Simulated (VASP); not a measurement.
# Ba3Zn2As4 (C2/m) in VASP: single point with r2SCAN

Aim: the single point of Ba3Zn2As4 with r2SCAN.

Program: VASP 6.6.1. These are calculated values, not measurements. Logs are shortened: lines on timing, memory, paths and dates and some standing lists are left out, and cuts for length are marked.

## Step 1: The cell of the first run

It takes space group C2/m (No. 12, monoclinic). Conventional cell: a = 16.950 Å, b = 4.491 Å, c = 7.258 Å, α = 90.00°, β = 113.45°, γ = 90.00°. Ba (site symmetry m) has 8 As at 3.34 to 3.89 Å and 3 Zn at 3.42 to 3.54 Å and 5 Ba at 3.96 to 4.57 Å within 4.6 Å. Ba (site symmetry 2/m) has 6 As at 3.21 to 3.30 Å and 4 Zn at 3.77 Å and 2 Ba at 3.96 Å within 4.2 Å. Within 3.6 Å of Zn (site symmetry m) lie 4 As at 2.57 to 2.66 Å and 2 Zn at 3.37 Å and 3 Ba at 3.42 to 3.54 Å. As (site symmetry m) has 3 Zn at 2.57 to 2.61 Å and 3 Ba at 3.21 to 3.34 Å within 3.4 Å. As (site symmetry m) has 1 As at 2.48 Å and 1 Zn at 2.66 Å and 6 Ba at 3.30 to 3.43 Å within 3.5 Å.

## Step 2: Single point, r2SCAN

Contents of POSCAR:

```
Ba3Zn2As4
1.0
    8.4749489748     -2.2455804131     -0.0269917194
    8.4749489748      2.2455804131     -0.0269917194
   -2.8670576245      0.0000000000      6.6675905839
Ba Zn As
3 2 4
Direct
    0.1439805100      0.1439805100      0.5843226325
    0.8560194900      0.8560194900      0.4156773675
    0.0000000000      0.0000000000      0.0000000000
    0.3290146731      0.3290146731      0.0394970602
    0.6709853269      0.6709853269      0.9605029398
    0.2060750666      0.2060750666      0.1612739256
    0.7939249334      0.7939249334      0.8387260744
    0.4881087247      0.4881087247      0.3202110051
    0.5118912753      0.5118912753      0.6797889949
```

Contents of INCAR.step1:

```
SYSTEM = Ba3Zn2As4
ALGO = Normal
EDIFF = 1E-4
ENCUT = 520
GGA = PE
ISMEAR = -1
LASPH = .True.
LCHARG = .False.
LREAL = .False.
LWAVE = .True.
NBANDS = 47
NELM = 80
PREC = Accurate
SIGMA = 0.1
```

Contents of INCAR.step2:

```
SYSTEM = Ba3Zn2As4
ALGO = Normal
EDIFF = 1E-7
ENCUT = 520
ISIF = 2
ISMEAR = -1
ISTART = 1
LASPH = .True.
LCHARG = .True.
LELF = .True.
LMIXTAU = .True.
LREAL = .False.
LVHAR = .True.
LWAVE = .False.
METAGGA = R2SCAN
NBANDS = 47
NELM = 80
PREC = Accurate
SIGMA = 0.1
```

Contents of KPOINTS:

```
k-points
0
Gamma
  5 5 3
  0 0 0
```

Potentials or basis: VASP PAW PBE potentials, release 64 (Ba_sv, Zn, As).

Command:

```sh
$ cat potpaw_PBE.64/Ba_sv/POTCAR potpaw_PBE.64/Zn/POTCAR potpaw_PBE.64/As/POTCAR > POTCAR
$ cp INCAR.step1 INCAR
$ mpirun -np 1 vasp_std > vasp.out
$ cp INCAR.step2 INCAR
$ mpirun -np 1 vasp_std > vasp.out
```

OUTCAR:

```text
SYSTEM = Ba3Zn2As4
   EDIFF = 1E-7
   ENCUT = 520
   ISIF = 2
   ISMEAR = -1
   ISTART = 1
   LASPH = .True.
   LREAL = .False.
   METAGGA = R2SCAN
   NELM = 80
   PREC = Accurate

 ion  position               nearest neighbor table
   1  0.144  0.144  0.584-   7 3.34   7 3.34   8 3.42   8 3.42   5 3.42   5 3.42   9 3.43   9 3.43
                             4 3.54   6 3.62   3 3.96   2 4.54   3 4.57
   2  0.856  0.856  0.416-   6 3.34   6 3.34   9 3.42   9 3.42   4 3.42   4 3.42   8 3.43   8 3.43
                             5 3.54   7 3.62   3 3.96   1 4.54   3 4.57
   3  0.000  0.000  0.000-   6 3.21   7 3.21   9 3.30   9 3.30   8 3.30   8 3.30   4 3.77   5 3.77
                             4 3.77   5 3.77   1 3.96   2 3.96   2 4.57   1 4.57
   4  0.329  0.329  0.039-   6 2.57   7 2.61   7 2.61   8 2.66   2 3.42   2 3.42   1 3.54   3 3.77
                             3 3.77
   5  0.671  0.671  0.961-   7 2.57   6 2.61   6 2.61   9 2.66   1 3.42   1 3.42   2 3.54   3 3.77
                             3 3.77
   6  0.206  0.206  0.161-   4 2.57   5 2.61   5 2.61   3 3.21   2 3.34   2 3.34   1 3.62
   7  0.794  0.794  0.839-   5 2.57   4 2.61   4 2.61   3 3.21   1 3.34   1 3.34   2 3.62
   8  0.488  0.488  0.320-   9 2.48   4 2.66   3 3.30   3 3.30   1 3.42   1 3.42   2 3.43   2 3.43

   9  0.512  0.512  0.680-   8 2.48   5 2.66   3 3.30   3 3.30   2 3.42   2 3.42   1 3.43   1 3.43

  LATTYP: Found a base centered monoclinic cell.
 ALAT       =    16.9499839148
 B/A-ratio  =     0.2649654919
 C/A-ratio  =     0.4281937603
 COS(beta)  =    -0.3979508514

  Lattice vectors:

 A1 = (   8.4749489748,  -2.2455804131,  -0.0269917194)
 A2 = (   8.4749489748,   2.2455804131,  -0.0269917194)
 A3 = (  -2.8670576245,   0.0000000000,   6.6675905839)

Analysis of symmetry for initial positions (statically):
=====================================================================
 Subroutine PRICEL returns:
 Original cell was already a primitive cell.

 Routine SETGRP: Setting up the symmetry group for a
 base centered monoclinic supercell.

 Subroutine GETGRP returns: Found  4 space group operations
 (whereof  4 operations were pure point group operations)
 out of a pool of  4 trial point group operations.

The static configuration has the point symmetry C_2h.

Analysis of symmetry for dynamics (positions and initial velocities):
=====================================================================
 Subroutine PRICEL returns:
 Original cell was already a primitive cell.

 Routine SETGRP: Setting up the symmetry group for a
 base centered monoclinic supercell.

 Subroutine GETGRP returns: Found  4 space group operations
 (whereof  4 operations were pure point group operations)
 out of a pool of  4 trial point group operations.

[... 125 lines left out ...]
   NUPDOWN=      -1.0000    fix difference up-down
   EMIN   =  10.00;   EMAX   =-10.00  energy-range for DOS
   EFERMI =   0.00;   METHOD = LEGACY
   ISMEAR =    -1;   SIGMA  =   0.10  broadening in eV -4-tet -1-fermi 0-gaus
   EFERMI_NEDOS =   21; number of points for ismear=-14 and -15
   IALGO  =     38    algorithm
   IMIX   =      4    mixing-type and parameters
     AMIX     =   0.40;   BMIX     =  1.00
     AMIX_MAG =   1.60;   BMIX_MAG =  1.00
  volume/ion in A,a.u.               =      28.16       190.03
  Fermi-wavevector in a.u.,A,eV,Ry     =   1.086081  2.052396 16.049053  1.179572
  Thomas-Fermi vector in A             =   2.222210
   LORBIT       =      0    0 simple, 1 ext, 2 COOP (PROOUT), +10 PAW based schemes
   METAGGA = R2SCAN    functional components
   LHFCALC =     F    Hartree Fock is set to
   AEXX    =    0.0000 exact exchange contribution
   IVDW    =     0    specifies the selected vdW correction
   LEPSILON=     F    determine dielectric tensor
   LRPA    =     F    only Hartree local field effects (RPA)
 non-spin polarized calculation
  energy-cutoff  :      520.00
  volume of cell :      253.44
 maximum number of plane-waves:      6859
 NGX is ok and might be reduce to    70
   NGX = 33   NGY = 33   NGZ = 27

 number of electron      74.0000006 magnetization

 Free energy of the ion-electron system (eV)
  ---------------------------------------------------
  ext. energy  EPLUGINS =         0.00000000
  ---------------------------------------------------
  free energy    TOTEN  =      -165.09722609 eV

  energy without entropy =     -165.06708507  energy(sigma->0) =     -165.08215558

 E-fermi :   3.1529     XC(G=0):  -9.7122

 val. band max:        3.1074846806   @ k =  -0.2000  -0.2000   0.3333
 cond. band min:       3.2253513347   @ k =  -0.0000  -0.0000   0.3333
 fundamental gap:      0.1178666541
 Fermi energy:         3.1528745942

 k-point     1 :       0.0000    0.0000    0.0000
  band No.  band energies     occupation
      1     -25.7468      2.00000
      2     -25.7238      2.00000
      3     -25.6472      2.00000
      4     -11.0420      2.00000
      5     -11.0316      2.00000
      6     -10.7149      2.00000
[... 1189 lines left out ...]
     46       6.7780      0.00000
     47       6.9257      0.00000

------------------------ aborting loop because EDIFF is reached ----------------------------------------

  FORCE on cell =-STRESS in cart. coord.  units (eV):
  Direction    XX          YY          ZZ          XY          YZ          ZX
  --------------------------------------------------------------------------------------
  -------------------------------------------------------------------------------------
  Total        0.8866199      0.8851399      0.9489480      0.0000000      0.0000000      0.1473019
  in kB        5.6050385      5.5956822      5.9990645      0.0000000      0.0000000      0.9312137
  external PRESSURE =       5.7332617 kB  Pullay stress =       0.0000000 kB

 VOLUME and BASIS-vectors are now :
 -----------------------------------------------------------------------------
  energy-cutoff  :      520.00
  volume of cell :      253.44
      direct lattice vectors                 reciprocal lattice vectors
     8.474948975 -2.245580413 -0.026991719     0.059078313 -0.222659584  0.025403618
     8.474948975  2.245580413 -0.026991719     0.059078313  0.222659584  0.025403618
    -2.867057625  0.000000000  6.667590584     0.000478321  0.000000000  0.150184892

 POSITION                                       TOTAL-FORCE (eV/Angst)
 -----------------------------------------------------------------------------------
      0.76517      0.00000      3.88825         0.033630      0.000000     -0.019125
     13.31767      0.00000      2.72536        -0.033630      0.000000      0.019125
      0.00000      0.00000      0.00000         0.000000     -0.000000      0.000000
      5.46352      0.00000      0.24559         0.006026      0.000000      0.010316
      8.61932      0.00000      6.36802        -0.006026      0.000000     -0.010316
      3.03057      0.00000      1.06418         0.004683      0.000000     -0.001682
     11.05227      0.00000      5.54942        -0.004683      0.000000      0.001682
      7.35533      0.00000      2.10869         0.007611      0.000000     -0.037943
      6.72751      0.00000      4.50492        -0.007611      0.000000      0.037943
 -----------------------------------------------------------------------------------
    total drift:                               -0.000000      0.000000      0.000000

  FREE ENERGIE OF THE ION-ELECTRON SYSTEM (eV)
  ---------------------------------------------------
  free  energy   TOTEN  =      -165.0972260939 eV

  energy  without entropy=     -165.0670850708  energy(sigma->0) =     -165.08215558
```

It took 40 min on 1 thread of Intel Xeon Platinum 8488C (Sapphire Rapids), shared host; peak memory 0.79 GiB.

Results:

| Property | Result |
| --- | --- |
| Free energy | -165.0972 eV |
| Pressure | 0.6 GPa |
| Largest force | 0.039 eV/Å |
| Band gap on the k mesh | 0.12 eV (least direct gap 0.14 eV) |

Forces in eV/Å, atoms in the order of the input:
```
Ba   0.034  0.000 -0.019
Ba  -0.034  0.000  0.019
Ba   0.000  0.000  0.000
Zn   0.006  0.000  0.010
Zn  -0.006  0.000 -0.010
As   0.005  0.000 -0.002
As  -0.005  0.000  0.002
As   0.008  0.000 -0.038
As  -0.008  0.000  0.038
```

Stress tensor (GPa, compression positive):
```
0.56 0.00 0.09
0.00 0.56 0.00
0.09 0.00 0.60
```

Caveat: semilocal functionals underestimate gaps, and a narrow one can read as zero; the PAW data sets were made with another functional, which shifts forces and pressure a little; spin-orbit coupling is left out, which moves the levels of the heavy elements.
